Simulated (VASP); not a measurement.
# PbS (Galena) (Fm-3m) in VASP: single point with PBE

Aim: the single point of PbS (Galena) with PBE.

All numbers are computed with VASP 6.6.1; they aren't measurements. Logs are shortened: lines on timing, memory, paths and dates and some standing lists are left out, and cuts for length are marked.

### Step 1. The cell of the first run

The structure is cubic, space group Fm-3m (No. 225). Conventional cell: a = 6.088 Å, b = 6.088 Å, c = 6.088 Å, α = 90.00°, β = 90.00°, γ = 90.00°. Within 4.0 Å of S (site symmetry m-3m) lie 6 Pb at 3.04 Å. Within 4.0 Å of Pb (site symmetry m-3m) lie 6 S at 3.04 Å.

### Step 2. Single point, PBE (volume scaled by 1.04)

The input, INCAR:

```
SYSTEM = PbS
PREC     = Accurate       ! precision mode
ENCUT    = 520            ! plane-wave cutoff, eV
EDIFF    = 1E-6           ! SCF threshold, eV
ISMEAR   = 0              ! smearing method
SIGMA    = 0.02           ! smearing width, eV
LREAL    = .False.        ! projectors in reciprocal space
LASPH    = .True.         ! aspherical terms in the spheres
NELM     = 100            ! most SCF steps
ALGO     = Normal         ! electronic algorithm
ISIF     = 2              ! what is computed and relaxed
LWAVE    = .False.        ! write WAVECAR
LCHARG   = .True.         ! write CHGCAR
GGA      = PE             ! functional
LELF     = .True.         ! ELF
LVHAR    = .True.       
NBANDS   = 17             ! bands
```

The input, KPOINTS:

```
regular mesh
0
Gamma
  16 16 16
  0 0 0
```

The input, POSCAR:

```
PbS
1.0
    0.0000000000      3.0441067883      3.0441067883
    3.0441067883      0.0000000000      3.0441067883
    3.0441067883      3.0441067883      0.0000000000
S Pb
1 1
Direct
    0.5000000000      0.5000000000      0.5000000000
    0.0000000000      0.0000000000      0.0000000000
```

Potentials or basis: VASP PAW PBE potentials, release 64 (S, Pb_d).

On the command line:

```
$ cat potpaw_PBE.64/S/POTCAR potpaw_PBE.64/Pb_d/POTCAR > POTCAR
$ mpirun -np 1 vasp_std > vasp.out
```

OUTCAR:

```text
SYSTEM = PbS
   PREC = Accurate
   ENCUT = 520
   EDIFF = 1E-6
   ISMEAR = 0
   LREAL = .False.
   LASPH = .True.
   NELM = 100
   ISIF = 2
   GGA = PE

 ion  position               nearest neighbor table
   1  0.500  0.500  0.500-   2 3.04   2 3.04   2 3.04   2 3.04   2 3.04   2 3.04
   2  0.000  0.000  0.000-   1 3.04   1 3.04   1 3.04   1 3.04   1 3.04   1 3.04

  LATTYP: Found a face centered cubic cell.
 ALAT       =     6.0882135766

  Lattice vectors:

 A1 = (   0.0000000000,   3.0441067883,   3.0441067883)
 A2 = (   3.0441067883,   0.0000000000,   3.0441067883)
 A3 = (   3.0441067883,   3.0441067883,   0.0000000000)

Analysis of symmetry for initial positions (statically):
=====================================================================
 Subroutine PRICEL returns:
 Original cell was already a primitive cell.

 Routine SETGRP: Setting up the symmetry group for a
 face centered cubic supercell.

 Subroutine GETGRP returns: Found 48 space group operations
 (whereof 48 operations were pure point group operations)
 out of a pool of 48 trial point group operations.

The static configuration has the point symmetry O_h .

Analysis of symmetry for dynamics (positions and initial velocities):
=====================================================================
 Subroutine PRICEL returns:
 Original cell was already a primitive cell.

 Routine SETGRP: Setting up the symmetry group for a
 face centered cubic supercell.

 Subroutine GETGRP returns: Found 48 space group operations
 (whereof 48 operations were pure point group operations)
 out of a pool of 48 trial point group operations.

The dynamic configuration has the point symmetry O_h .

 Subroutine INISYM returns: Found 48 space group operations
 (whereof 48 operations are pure point group operations),
 and found     1 'primitive' translations

----------------------------------------------------------------------------------------

                                     Primitive cell

  volume of cell :      56.4170

  direct lattice vectors                    reciprocal lattice vectors
     0.000000000  3.044106788  3.044106788    -0.164251794  0.164251794  0.164251794
     3.044106788  0.000000000  3.044106788     0.164251794 -0.164251794  0.164251794
     3.044106788  3.044106788  0.000000000     0.164251794  0.164251794 -0.164251794

  length of vectors
     4.305017105  4.305017105  4.305017105     0.284492452  0.284492452  0.284492452

  position of ions in fractional coordinates (direct lattice)
     0.500000000  0.500000000  0.500000000
     0.000000000  0.000000000  0.000000000

  ion indices of the primitive-cell ions
   primitive index   ion index
                 1           1
                 2           2

----------------------------------------------------------------------------------------

 KPOINTS: regular mesh

Automatic generation of k-mesh.
 Grid dimensions read from file:
 generate k-points for:   16   16   16

 Generating k-lattice:

  Cartesian coordinates                     Fractional coordinates (reciprocal lattice)
    -0.010265737  0.010265737  0.010265737     0.062500000  0.000000000  0.000000000
     0.010265737 -0.010265737  0.010265737     0.000000000  0.062500000  0.000000000
     0.010265737  0.010265737 -0.010265737     0.000000000  0.000000000  0.062500000

  Length of vectors
     0.017780778  0.017780778  0.017780778

  Shift w.r.t. Gamma in fractional coordinates (k-lattice)
     0.000000000  0.000000000  0.000000000

 Subroutine IBZKPT returns following result:
 ===========================================

 Found    145 irreducible k-points:

 Following reciprocal coordinates:
            Coordinates               Weight
  0.000000  0.000000  0.000000      1.000000
  0.062500  0.000000  0.000000      8.000000
  0.125000  0.000000  0.000000      8.000000
  0.187500  0.000000  0.000000      8.000000
  0.250000  0.000000  0.000000      8.000000
  0.312500  0.000000  0.000000      8.000000
[... 16 lines left out ...]
 -0.125000  0.062500  0.000000     24.000000
 -0.062500  0.062500  0.000000     12.000000
 [... further k-points ...]
   k-points           NKPTS =    145   k-points in BZ     NKDIM =    145   number of bands    NBANDS=     17
   number of dos      NEDOS =    301   number of ions     NIONS =      2
   total plane-waves  NPLWV =  32768
   dimension x,y,z NGX =    32 NGY =   32 NGZ =   32
   dimension x,y,z NGXF=    64 NGYF=   64 NGZF=   64
   ions per type =               1   1
   NGX,Y,Z   is equivalent  to a cutoff of  12.36, 12.36, 12.36 a.u.
   NGXF,Y,Z  is equivalent  to a cutoff of  24.71, 24.71, 24.71 a.u.
 SYSTEM =  PbS
   PREC   = accura    normal or accurate (medium, high low for compatibility)
   ISTART =      0    job   : 0-new  1-cont  2-samecut
   ICHARG =      2    charge: 1-file 2-atom 10-const
   ISPIN  =      1    spin polarized calculation?
   LNONCOLLINEAR =      F non collinear calculations
   LSORBIT =      F    spin-orbit coupling
   LASPH  =      T    aspherical Exc in radial PAW
   ENCUT  =  520.0 eV  38.22 Ry    6.18 a.u.   8.00  8.00  8.00*2*pi/ulx,y,z
   NELM   =    100;   NELMIN=  2; NELMDL= -5     # of ELM steps
   EDIFF  = 0.1E-05   stopping-criterion for ELM
   LREAL  =      F    real-space projection
[... 7 lines left out ...]
   TEBEG  =    0.0;   TEEND  =   0.0 temperature during run
   PSTRESS=    0.0 pullay stress
   NELECT =      20.0000    total number of electrons
   NUPDOWN=      -1.0000    fix difference up-down
   EMIN   =  10.00;   EMAX   =-10.00  energy-range for DOS
   EFERMI =   0.00;   METHOD = LEGACY
   ISMEAR =     0;   SIGMA  =   0.02  broadening in eV -4-tet -1-fermi 0-gaus
   EFERMI_NEDOS =   21; number of points for ismear=-14 and -15
   IALGO  =     38    algorithm
   IMIX   =      4    mixing-type and parameters
     AMIX     =   0.40;   BMIX     =  1.00
     AMIX_MAG =   1.60;   BMIX_MAG =  1.00
  volume/ion in A,a.u.               =      28.21       190.36
  Fermi-wavevector in a.u.,A,eV,Ry     =   1.158639  2.189511 18.265076  1.342445
  Thomas-Fermi vector in A             =   2.295240
   LORBIT       =      0    0 simple, 1 ext, 2 COOP (PROOUT), +10 PAW based schemes
   GGA     = PE    functional components
   LHFCALC =     F    Hartree Fock is set to
   AEXX    =    0.0000 exact exchange contribution
   IVDW    =     0    specifies the selected vdW correction
   LEPSILON=     F    determine dielectric tensor
   LRPA    =     F    only Hartree local field effects (RPA)
 non-spin polarized calculation
 Gauss-broadening in eV      SIGMA  =   0.02
  energy-cutoff  :      520.00
  volume of cell :       56.42
 maximum number of plane-waves:      1540
   NGX = 17   NGY = 17   NGZ = 17

 number of electron      20.0000004 magnetization

 Free energy of the ion-electron system (eV)
  ---------------------------------------------------
  ext. energy  EPLUGINS =         0.00000000
  ---------------------------------------------------
  free energy    TOTEN  =        -8.75601470 eV

  energy without entropy =       -8.75601470  energy(sigma->0) =       -8.75601470

 E-fermi :   4.8612     XC(G=0):  -9.3193

 val. band max:        4.7638921250   @ k =   0.5000   0.0000   0.0000
 cond. band min:       5.3827962420   @ k =   0.5000   0.0000   0.0000
 fundamental gap:      0.6189041170
 Fermi energy:         4.8611835279

 k-point     1 :       0.0000    0.0000    0.0000
  band No.  band energies     occupation
      1     -11.8858      2.00000
      2     -11.8858      2.00000
      3     -11.8858      2.00000
      4     -11.8677      2.00000
      5     -11.8677      2.00000
      6      -8.0917      2.00000
[... 9 lines left out ...]
     16      11.7523      0.00000
     17      13.6501      0.00000

 k-point     2 :       0.0625    0.0000    0.0000
  band No.  band energies     occupation
      1     -11.8856      2.00000
      2     -11.8850      2.00000
      3     -11.8850      2.00000
      4     -11.8681      2.00000
      5     -11.8681      2.00000
      6      -8.0621      2.00000
[... 9 lines left out ...]
     16      11.8470      0.00000
     17      13.9513      0.00000

 k-point     3 :       0.1250    0.0000    0.0000
  band No.  band energies     occupation
      1     -11.8852      2.00000
      2     -11.8832      2.00000
      3     -11.8832      2.00000
      4     -11.8686      2.00000
      5     -11.8686      2.00000
      6      -7.9748      2.00000
[... 9 lines left out ...]
     16      12.0901      0.00000
     17      14.6073      0.00000

 k-point     4 :       0.1875    0.0000    0.0000
  band No.  band energies     occupation
      1     -11.8845      2.00000
      2     -11.8825      2.00000
      3     -11.8825      2.00000
      4     -11.8674      2.00000
      5     -11.8674      2.00000
      6      -7.8352      2.00000
[... 9 lines left out ...]
     16      12.4466      0.00000
     17      15.4630      0.00000

 k-point     5 :       0.2500    0.0000    0.0000
  band No.  band energies     occupation
      1     -11.8843      2.00000
      2     -11.8843      2.00000
      3     -11.8837      2.00000
      4     -11.8632      2.00000
      5     -11.8632      2.00000
      6      -7.6535      2.00000
[... 9 lines left out ...]
     16      12.9098      0.00000
     17      16.3390      0.00000

 k-point     6 :       0.3125    0.0000    0.0000
  band No.  band energies     occupation
      1     -11.8874      2.00000
      2     -11.8874      2.00000
      3     -11.8831      2.00000
      4     -11.8577      2.00000
      5     -11.8577      2.00000
      6      -7.4476      2.00000
[... 9 lines left out ...]
     16      13.4709      0.00000
     17      16.7499      0.00000
[... 281 lines left out ...]
 k-point    21 :      -0.2500    0.0625    0.0000
  band No.  band energies     occupation
      1     -11.8853      2.00000
      2     -11.8848      2.00000
      3     -11.8832      2.00000
      4     -11.8650      2.00000
      5     -11.8588      2.00000
      6      -7.5632      2.00000
[... 9 lines left out ...]
     16      13.6162      0.00000
     17      15.9450      0.00000

 k-point    22 :      -0.1875    0.0625    0.0000
  band No.  band energies     occupation
      1     -11.8846      2.00000
      2     -11.8822      2.00000
      3     -11.8820      2.00000
      4     -11.8702      2.00000
      5     -11.8633      2.00000
      6      -7.7540      2.00000
[... 9 lines left out ...]
     16      13.0644      0.00000
     17      15.0542      0.00000

 k-point    23 :      -0.1250    0.0625    0.0000
  band No.  band energies     occupation
      1     -11.8853      2.00000
      2     -11.8819      2.00000
      3     -11.8816      2.00000
      4     -11.8717      2.00000
      5     -11.8662      2.00000
      6      -7.9082      2.00000
[... 9 lines left out ...]
     16      12.5903      0.00000
     17      14.3205      0.00000

 k-point    24 :      -0.0625    0.0625    0.0000
  band No.  band energies     occupation
      1     -11.8857      2.00000
      2     -11.8840      2.00000
      3     -11.8832      2.00000
      4     -11.8700      2.00000
      5     -11.8673      2.00000
      6      -8.0131      2.00000
[... 9 lines left out ...]
     16      12.1961      0.00000
     17      13.9563      0.00000

 [... further k-points ...]

------------------------ aborting loop because EDIFF is reached ----------------------------------------

  FORCE on cell =-STRESS in cart. coord.  units (eV):
  Direction    XX          YY          ZZ          XY          YZ          ZX
  --------------------------------------------------------------------------------------
  -------------------------------------------------------------------------------------
  Total       -0.6954210     -0.6954210     -0.6954210     -0.0000000     -0.0000000     -0.0000000
  in kB      -19.7491637    -19.7491637    -19.7491637     -0.0000000     -0.0000000     -0.0000000
  external PRESSURE =     -19.7491637 kB  Pullay stress =       0.0000000 kB

 VOLUME and BASIS-vectors are now :
 -----------------------------------------------------------------------------
  energy-cutoff  :      520.00
  volume of cell :       56.42
      direct lattice vectors                 reciprocal lattice vectors
     0.000000000  3.044106788  3.044106788    -0.164251794  0.164251794  0.164251794
     3.044106788  0.000000000  3.044106788     0.164251794 -0.164251794  0.164251794
     3.044106788  3.044106788  0.000000000     0.164251794  0.164251794 -0.164251794

 POSITION                                       TOTAL-FORCE (eV/Angst)
 -----------------------------------------------------------------------------------
      3.04411      3.04411      3.04411         0.000000      0.000000     -0.000000
      0.00000      0.00000      0.00000         0.000000     -0.000000      0.000000
 -----------------------------------------------------------------------------------
    total drift:                                0.000000     -0.000000     -0.000000

  FREE ENERGIE OF THE ION-ELECTRON SYSTEM (eV)
  ---------------------------------------------------
  free  energy   TOTEN  =        -8.7560147019 eV

  energy  without entropy=       -8.7560147019  energy(sigma->0) =       -8.75601470
```

Run time: 75 s. Hardware: 1 thread of Intel Xeon Platinum 8375C at 2.90GHz (Ice Lake), shared host; peak memory 0.27 GiB.

What came out:

```
Free energy            : -8.7560 eV
Pressure               : -2.0 GPa
Band gap on the k mesh : 0.62 eV, direct
```

Caveat: spin-orbit coupling is left out, which moves the levels of the heavy elements.
